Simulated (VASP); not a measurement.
# Mg3Ti5N8 (Amm2) in VASP: single point with PBE+D3(BJ)

Aim: the single point of Mg3Ti5N8 with PBE+D3(BJ).

Program: VASP 6.6.1. These are calculated values, not measurements. Logs are shortened: lines on timing, memory, paths and dates and some standing lists are left out, and cuts for length are marked.

### 1 The cell of the first run

Symmetry: Amm2, No. 38, orthorhombic system. Conventional cell: a = 4.208 Å, b = 11.947 Å, c = 12.054 Å, α = 90.00°, β = 90.00°, γ = 90.00°. Within 3.2 Å of N (site symmetry m) lie 4 Ti at 2.09 to 2.10 Å and 2 Mg at 2.16 to 2.17 Å and 12 N at 2.90 to 3.12 Å. N (site symmetry m) has 4 Ti at 2.08 to 2.11 Å and 2 Mg at 2.15 to 2.20 Å and 12 N at 2.84 to 3.12 Å within 3.2 Å. Within 2.7 Å of N (site symmetry m) lie 3 Ti at 2.04 to 2.13 Å and 3 Mg at 2.11 to 2.16 Å. N (site symmetry mm2) has 2 Mg at 2.10 Å and 4 Ti at 2.11 Å within 2.8 Å. Within 2.7 Å of N (site symmetry m) lie 4 Ti at 2.08 to 2.13 Å and 2 Mg at 2.15 to 2.20 Å. Within 3.1 Å of N (site symmetry mm2) lie 6 Ti at 2.10 to 2.14 Å and 12 N at 2.90 to 3.01 Å. Within 2.8 Å of N (site symmetry m) lie 5 Ti at 2.11 to 2.13 Å and 1 Mg at 2.20 Å. N (site symmetry m) has 2 Ti at 1.98 to 2.02 Å and 4 Mg at 2.11 to 2.18 Å within 2.6 Å.

### 2 Single point, PBE+D3(BJ)

Input file INCAR:

```
PREC = Accurate
ENCUT = 520
EDIFF = 1E-6
ISMEAR = 1
SIGMA = 0.15
LREAL = Auto
LASPH = True
NELM = 80
ALGO = Normal
ISIF = 2
LWAVE = False
LCHARG = False
GGA = PE
IVDW = 12
NBANDS = 128
```

Input file KPOINTS:

```
Automatic mesh
0
Gamma
  6 3 3
  0.5 0 0
```

Input file POSCAR:

```
Mg3Ti5N8
1.0
    4.2076690000     -0.0000040000      0.0000010000
    0.0000020000      8.4855040000      0.0378110000
   -0.0000080000      0.0378110000      8.4855080000
N Mg Ti
16 6 10
Direct
    0.5005400000      0.9958200000      0.9959300000
    0.5005400000      0.2549800000      0.2541000000
    0.0005400000      0.0059000000      0.2503000000
    0.0005400000      0.2497300000      0.0002300000
    0.5005400000      0.0054700000      0.5051100000
    0.5005400000      0.2454300000      0.7463200000
    0.0005400000      0.9996700000      0.7501800000
    0.0005400000      0.2465100000      0.5005700000
    0.5005400000      0.5036000000      0.0054800000
    0.5005400000      0.7400500000      0.2408900000
    0.0005400000      0.4934100000      0.2439100000
    0.0005400000      0.7500600000      0.9970100000
    0.5005400000      0.4903800000      0.4905500000
    0.5005400000      0.7546000000      0.7559700000
    0.0005400000      0.4998000000      0.7564000000
    0.0005400000      0.7587500000      0.5092600000
    0.5005400000      0.9959100000      0.2514400000
    0.5005400000      0.2500200000      0.0005200000
    0.0005400000      0.7513500000      0.2559900000
    0.0005400000      0.5054900000      0.5018500000
    0.5005400000      0.5009400000      0.7464100000
    0.5005400000      0.7466800000      0.4971900000
    0.0005400000      0.0005900000      0.0023400000
    0.0005400000      0.2461600000      0.2490400000
    0.0005400000      0.9966700000      0.5013300000
    0.0005400000      0.2518400000      0.7510900000
    0.5005400000      0.9993100000      0.7498100000
    0.5005400000      0.2566500000      0.4996800000
    0.0005400000      0.4985400000      0.9966700000
    0.5005400000      0.5025000000      0.2530000000
    0.5005400000      0.7491800000      0.0071500000
    0.0005400000      0.7508300000      0.7471700000
```

Potentials or basis: VASP PAW PBE potentials, release 64 (N, Mg, Ti_sv).

Command:

```console
$ cat potpaw_PBE.64/N/POTCAR potpaw_PBE.64/Mg/POTCAR potpaw_PBE.64/Ti_sv/POTCAR > POTCAR
$ mpirun -np 1 vasp_std > vasp.out
```

OUTCAR:

```text
PREC = Accurate
   ENCUT = 520
   EDIFF = 1E-6
   ISMEAR = 1
   LREAL = Auto
   LASPH = True
   NELM = 80
   ISIF = 2
   GGA = PE
   IVDW = 12
 IVDW          = 12

 ion  position               nearest neighbor table
   1  0.501  0.996  0.996-  27 2.09  31 2.09  23 2.10  23 2.10  18 2.16  17 2.17
   2  0.501  0.255  0.254-  28 2.08  30 2.10  24 2.11  24 2.11  18 2.15  17 2.20
   3  0.001  0.006  0.250-  24 2.04  23 2.10  17 2.11  17 2.11  25 2.13  19 2.16
   4  0.001  0.250  0.000-  18 2.10  18 2.10  29 2.11  24 2.11  23 2.11  26 2.11
   5  0.501  0.005  0.505-  27 2.08  25 2.11  25 2.11  28 2.13  17 2.15  22 2.20
   6  0.501  0.245  0.746-  27 2.09  28 2.09  26 2.10  26 2.10  18 2.16  21 2.17
[... 8 lines left out ...]
  15  0.001  0.500  0.756-  29 2.04  26 2.10  21 2.11  21 2.11  32 2.13  20 2.16
  16  0.001  0.759  0.509-  32 2.02  25 2.02  22 2.11  22 2.11  20 2.15  19 2.15
  17  0.501  0.996  0.251-   3 2.11   3 2.11   5 2.15   1 2.17  10 2.17   2 2.20  19 2.96  19 2.96
[... 21 lines left out ...]
  28  0.501  0.257  0.500-  13 1.98   2 2.08   6 2.09   8 2.11   8 2.11   5 2.13  21 2.96  20 2.98
                            20 2.98  17 3.07
  29  0.001  0.499  0.997-  15 2.04  11 2.10   9 2.11   9 2.11   4 2.11  12 2.13  18 2.98  18 2.98
                            21 2.99  21 2.99  19 3.09
  30  0.501  0.502  0.253-  10 2.02  13 2.02   2 2.10   9 2.10  11 2.11  11 2.11  22 2.94  19 2.98
                            20 2.98  19 2.98  20 2.98  18 3.04
  31  0.501  0.749  0.007-  10 1.98   9 2.08   1 2.09  12 2.11  12 2.11  14 2.13  17 2.96  19 2.98
                            19 2.98  21 3.07
  32  0.001  0.751  0.747-  16 2.02  14 2.11  14 2.11   7 2.11  12 2.12  15 2.13  20 2.96  21 2.99
                            21 2.99  22 2.99  22 2.99

  LATTYP: Found a base centered orthorhombic cell.
 ALAT       =    11.9468448398
 B/A-ratio  =     1.0089517910
 C/A-ratio  =     0.3521991837

  Lattice vectors:

 A1 = (   0.0000080000,  -0.0378110000,  -8.4855080000)
 A2 = (   0.0000020000,   8.4855040000,   0.0378110000)
 A3 = (   4.2076690000,  -0.0000040000,   0.0000010000)

Analysis of symmetry for initial positions (statically):
=====================================================================
 Subroutine PRICEL returns:
 Original cell was already a primitive cell.

 Routine SETGRP: Setting up the symmetry group for a
 base centered orthorhombic supercell.

 Subroutine GETGRP returns: Found  2 space group operations
 (whereof  1 operations were pure point group operations)
 out of a pool of  8 trial point group operations.

The static configuration has the point symmetry C_1 .
 The point group associated with its full space group is C_1h.

Analysis of symmetry for dynamics (positions and initial velocities):
=====================================================================
 Subroutine PRICEL returns:
 Original cell was already a primitive cell.

 Routine SETGRP: Setting up the symmetry group for a
 base centered orthorhombic supercell.

 Subroutine GETGRP returns: Found  2 space group operations
 (whereof  1 operations were pure point group operations)
 out of a pool of  8 trial point group operations.

The dynamic configuration has the point symmetry C_1 .
 The point group associated with its full space group is C_1h.

 Subroutine INISYM returns: Found  2 space group operations
 (whereof  1 operations are pure point group operations),
 and found     1 'primitive' translations

----------------------------------------------------------------------------------------

                                     Primitive cell

  volume of cell :     302.9622

  direct lattice vectors                    reciprocal lattice vectors
     4.207669000 -0.000004000  0.000001000     0.237661280 -0.000000057  0.000000224
     0.000002000  8.485504000  0.037811000     0.000000112  0.117850378 -0.000525135
    -0.000008000  0.037811000  8.485508000    -0.000000029 -0.000525135  0.117850323

  length of vectors
     4.207669000  8.485588242  8.485592242     0.237661280  0.117851548  0.117851493

  position of ions in fractional coordinates (direct lattice)
     0.500540000  0.995820000  0.995930000
     0.500540000  0.254980000  0.254100000
     0.000540000  0.005900000  0.250300000
     0.000540000  0.249730000  0.000230000
     0.500540000  0.005470000  0.505110000
     0.500540000  0.245430000  0.746320000
[... 24 lines left out ...]
     0.500540000  0.749180000  0.007150000
     0.000540000  0.750830000  0.747170000

  ion indices of the primitive-cell ions
   primitive index   ion index
                 1           1
                 2           2
                 3           3
                 4           4
                 5           5
                 6           6
[... 24 lines left out ...]
                31          31
                32          32

----------------------------------------------------------------------------------------

 KPOINTS: Automatic mesh

Automatic generation of k-mesh.
 Grid dimensions read from file:
 generate k-points for:    6    3    3

 Generating k-lattice:

  Cartesian coordinates                     Fractional coordinates (reciprocal lattice)
     0.039610213 -0.000000010  0.000000037     0.166666667  0.000000000 -0.000000000
     0.000000037  0.039283459 -0.000175045    -0.000000000  0.333333333  0.000000000
    -0.000000010 -0.000175045  0.039283441     0.000000000  0.000000000  0.333333333

  Length of vectors
     0.039610213  0.039283849  0.039283831

  Shift w.r.t. Gamma in fractional coordinates (k-lattice)
     0.500000000  0.000000000  0.000000000

 Subroutine IBZKPT returns following result:
 ===========================================

 Found     15 irreducible k-points:

 Following reciprocal coordinates:
            Coordinates               Weight
  0.083333  0.000000  0.000000      2.000000
  0.250000  0.000000  0.000000      2.000000
  0.416667 -0.000000  0.000000      2.000000
  0.083333  0.333333  0.000000      4.000000
 -0.083333 -0.000000 -0.333333      4.000000
  0.250000  0.333333 -0.000000      4.000000
 -0.250000 -0.000000 -0.333333      4.000000
  0.416667  0.333333  0.000000      4.000000
 -0.416667 -0.000000 -0.333333      4.000000
  0.083333  0.333333  0.333333      4.000000
  0.250000  0.333333  0.333333      4.000000
  0.416667  0.333333  0.333333      4.000000
  0.083333 -0.333333  0.333333      4.000000
  0.250000 -0.333333  0.333333      4.000000
  0.416667 -0.333333  0.333333      4.000000
   k-points           NKPTS =     15   k-points in BZ     NKDIM =     15   number of bands    NBANDS=    128
   number of dos      NEDOS =    301   number of ions     NIONS =     32
   total plane-waves  NPLWV = 131072
   dimension x,y,z NGX =    32 NGY =   64 NGZ =   64
   dimension x,y,z NGXF=    64 NGYF=  128 NGZF=  128
   ions per type =              16   6  10
   NGX,Y,Z   is equivalent  to a cutoff of  12.64, 12.54, 12.54 a.u.
   NGXF,Y,Z  is equivalent  to a cutoff of  25.29, 25.08, 25.08 a.u.
 SYSTEM =  unknown system
   PREC   = accura    normal or accurate (medium, high low for compatibility)
   ISTART =      0    job   : 0-new  1-cont  2-samecut
   ICHARG =      2    charge: 1-file 2-atom 10-const
   ISPIN  =      1    spin polarized calculation?
   LNONCOLLINEAR =      F non collinear calculations
   LSORBIT =      F    spin-orbit coupling
   LASPH  =      T    aspherical Exc in radial PAW
   ENCUT  =  520.0 eV  38.22 Ry    6.18 a.u.   7.82 15.78 15.78*2*pi/ulx,y,z
   NELM   =     80;   NELMIN=  2; NELMDL= -5     # of ELM steps
   EDIFF  = 0.1E-05   stopping-criterion for ELM
   LREAL  =      T    real-space projection
   EDIFFG = 0.1E-04   stopping-criterion for IOM
   NSW    =      0    number of steps for IOM
   IBRION =     -1    ionic relax: 0-MD 1-quasi-New 2-CG
   NFREE  =      0    steps in history (QN), initial steepest desc. (CG)
   ISIF   =      2    stress and relaxation
   ISYM   =      2    0-nonsym 1-usesym 2-fastsym
   POTIM  = 0.5000    time-step for ionic-motion
   TEBEG  =    0.0;   TEEND  =   0.0 temperature during run
   PSTRESS=    0.0 pullay stress
   NELECT =     212.0000    total number of electrons
   NUPDOWN=      -1.0000    fix difference up-down
   EMIN   =  10.00;   EMAX   =-10.00  energy-range for DOS
   EFERMI =   0.00;   METHOD = LEGACY
   ISMEAR =     1;   SIGMA  =   0.15  broadening in eV -4-tet -1-fermi 0-gaus
   EFERMI_NEDOS =   21; number of points for ismear=-14 and -15
   IALGO  =     38    algorithm
   IMIX   =      4    mixing-type and parameters
     AMIX     =   0.40;   BMIX     =  1.00
     AMIX_MAG =   1.60;   BMIX_MAG =  1.00
  volume/ion in A,a.u.               =       9.47        63.89
  Fermi-wavevector in a.u.,A,eV,Ry     =   1.453418  2.746562 28.741286  2.112425
  Thomas-Fermi vector in A             =   2.570687
   LORBIT       =      0    0 simple, 1 ext, 2 COOP (PROOUT), +10 PAW based schemes
   GGA     = PE    functional components
   LHFCALC =     F    Hartree Fock is set to
   AEXX    =    0.0000 exact exchange contribution
   IVDW    =    12    specifies the selected vdW correction
   LEPSILON=     F    determine dielectric tensor
   LRPA    =     F    only Hartree local field effects (RPA)
 non-spin polarized calculation
 Methfessel and Paxton  Order N= 1 SIGMA  =   0.15
  energy-cutoff  :      520.00
  volume of cell :      302.96
 maximum number of plane-waves:      8188
   NGX = 15   NGY = 31   NGZ = 31

 number of electron     211.9999950 magnetization

 Free energy of the ion-electron system (eV)
  ---------------------------------------------------
  ext. energy  EPLUGINS =         0.00000000
  ---------------------------------------------------
  free energy    TOTEN  =      -266.41511383 eV

  energy without entropy =     -266.41271453  energy(sigma->0) =     -266.41431406

 E-fermi :   9.1244     XC(G=0): -12.3570

 val. band max:        9.0886565639   @ k =   0.2500   0.3333  -0.0000
 cond. band min:       9.1401815311   @ k =   0.2500   0.0000   0.0000
 fundamental gap:      0.0515249672
 Fermi energy:         9.1243514687

 k-point     1 :       0.0833    0.0000    0.0000
  band No.  band energies     occupation
      1     -48.6555      2.00000
      2     -48.6224      2.00000
      3     -48.6204      2.00000
      4     -48.6006      2.00000
      5     -48.5997      2.00000
      6     -48.5809      2.00000
[... 1804 lines left out ...]
    117      10.8012     -0.00000
    118      10.8805     -0.00000
 [bands above 118 left out]

------------------------ aborting loop because EDIFF is reached ----------------------------------------

 Edisp (eV)  -13.25162

 E8    (eV) :    -5.4367

  FORCE on cell =-STRESS in cart. coord.  units (eV):
  Direction    XX          YY          ZZ          XY          YZ          ZX
  --------------------------------------------------------------------------------------
  -------------------------------------------------------------------------------------
  Total      -0.02692     0.07094     0.07964     0.00000    -0.04925    -0.00000
  in kB      -0.14235     0.37517     0.42117     0.00000    -0.26044    -0.00000
  external pressure =        0.22 kB  Pullay stress =        0.00 kB

 VOLUME and BASIS-vectors are now :
 -----------------------------------------------------------------------------
  energy-cutoff  :      520.00
  volume of cell :      302.96
      direct lattice vectors                 reciprocal lattice vectors
     4.207669000 -0.000004000  0.000001000     0.237661280 -0.000000057  0.000000224
     0.000002000  8.485504000  0.037811000     0.000000112  0.117850378 -0.000525135
    -0.000008000  0.037811000  8.485508000    -0.000000029 -0.000525135  0.117850323

 POSITION                                       TOTAL-FORCE (eV/Angst)
 -----------------------------------------------------------------------------------
      2.10610      8.48769      8.48863        -0.000000      0.024156      0.026578
      2.10611      2.17324      2.16581         0.000000     -0.027516     -0.028291
      0.00227      0.05953      2.12415        -0.000000     -0.027139      0.002516
      0.00227      2.11909      0.01139        -0.000000      0.000533      0.001196
      2.10610      0.06551      4.28632         0.000000     -0.026652     -0.026274
      2.10610      2.11081      6.34218        -0.000000      0.026452      0.024753
[... 24 lines left out ...]
      2.10611      6.35744      0.08900         0.000000      0.001550     -0.021232
      0.00227      6.39942      6.36851        -0.000000     -0.018485      0.004870
 -----------------------------------------------------------------------------------
    total drift:                               -0.000012      0.013797     -0.006191

  FREE ENERGIE OF THE ION-ELECTRON SYSTEM (eV)
  ---------------------------------------------------
  free  energy   TOTEN  =      -279.6667304758 eV

  energy  without entropy=     -279.6643311757  energy(sigma->0) =     -279.66593071
```

Wall time 22 min (1 thread of Intel Xeon Platinum 8488C (Sapphire Rapids), shared host); peak memory 0.57 GiB.

What came out:

| Quantity | Value |
| --- | --- |
| Free energy | -279.6667 eV |
| Pressure | 0.0 GPa |
| Largest force | 0.051 eV/Å |
| Band gap on the k mesh | zero (bands 106 and 107 overlap by 1.64 eV) |
| Dispersion energy per atom | -0.414 eV |

Forces on the atoms (eV/Å):
```
N    0.000  0.024  0.027
N    0.000 -0.028 -0.028
N    0.000 -0.027  0.003
N    0.000  0.001  0.001
N    0.000 -0.027 -0.026
N    0.000  0.026  0.025
N    0.000  0.003  0.002
N    0.000  0.026  0.001
N    0.000 -0.030 -0.026
N    0.000  0.034  0.035
N    0.000  0.030  0.031
N    0.000  0.001  0.027
N    0.000  0.035  0.035
N    0.000 -0.026 -0.025
N    0.000  0.001 -0.026
N    0.000 -0.036 -0.036
Mg   0.000  0.004 -0.001
Mg   0.000 -0.001 -0.001
Mg   0.000 -0.003 -0.002
Mg   0.000 -0.003 -0.002
Mg   0.000 -0.002  0.005
Mg   0.000  0.005  0.004
Ti   0.000  0.000  0.014
Ti   0.000  0.006 -0.004
Ti   0.000  0.002 -0.014
Ti   0.000  0.013 -0.001
Ti   0.000  0.009  0.009
Ti   0.000 -0.022 -0.004
Ti   0.000 -0.004 -0.001
Ti   0.000  0.001 -0.006
Ti   0.000  0.002 -0.021
Ti   0.000 -0.018  0.005
```

The gap in the log of VASP goes by the Fermi energy; the results here count the filled bands.